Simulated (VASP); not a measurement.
**TaSeS under changes of volume**

One of the cells (22.213 Å³/atom); the others are scaled copies at fixed shape and fractional positions:

```
Ta Se S
1.0
     3.45607    0.00000    0.00000
    -1.72803    2.99304    0.00000
     0.00000    0.00000    6.44234
Ta Se S
1 1 1
Direct
  0.00000 0.00000 0.01060
  0.66667 0.33333 0.74391
  0.33333 0.66667 0.24549
```

The cell comes from a database or a generator and needn't be the stable form of this composition.

```yaml
Program: VASP 6.6.1
Functional: PBE
Potentials_or_basis: VASP PAW PBE potentials, release 64 (Ta_pv, Se, S)
Cutoff: 520 eV
k_mesh: 9 × 9 × 4
Occupations: fermi-dirac, width 0.05 eV
Spin: no spin polarisation
```

```tsv
volume (Å³/atom)	energy over the lowest point (meV/atom)	pressure (GPa)	largest force (eV/Å)
20.471	25.79	7.6	0.830
20.907	9.17	4.7	0.482
21.342	0.00	2.1	0.160
22.213	1.15	-2.4	0.435
22.649	10.19	-4.3	0.687
23.085	?	?	?
```

**Question.** What does the run at 23.085 Å³/atom give?

**Answer.** Energy over the lowest point 24.14 meV/atom; pressure -6.0 GPa; largest force 0.920 eV/Å.

Worked out: A Birch-Murnaghan fit of order 3 (a polynomial in V^(-2/3)) to the other rows has its minimum at 21.73 Å³/atom with B0 = V·E''(V) = 112 GPa and B' = 4.2 at fixed shape and positions, which overstates the stiffness. It gives 24.16 meV/atom at 23.085 Å³/atom, against the run's 24.14, and -dE/dV = -6.0 GPa, against -6.0.

Energies are extrapolated to zero smearing.

Caveats: this functional lacks dispersion, which binds the layers, so the pressure and a relaxed spacing across them are unreliable.

Timing: 6 timed runs behind this (PBE equation of state; inputs of 3 atoms) took 40 to 63 s of wall time each (median 50 s), on one MPI rank of Intel Xeon Platinum 8488C (Sapphire Rapids). Launch command: `mpirun -np 1 vasp_std > vasp.out`. The hosts were shared, so the times are rough.
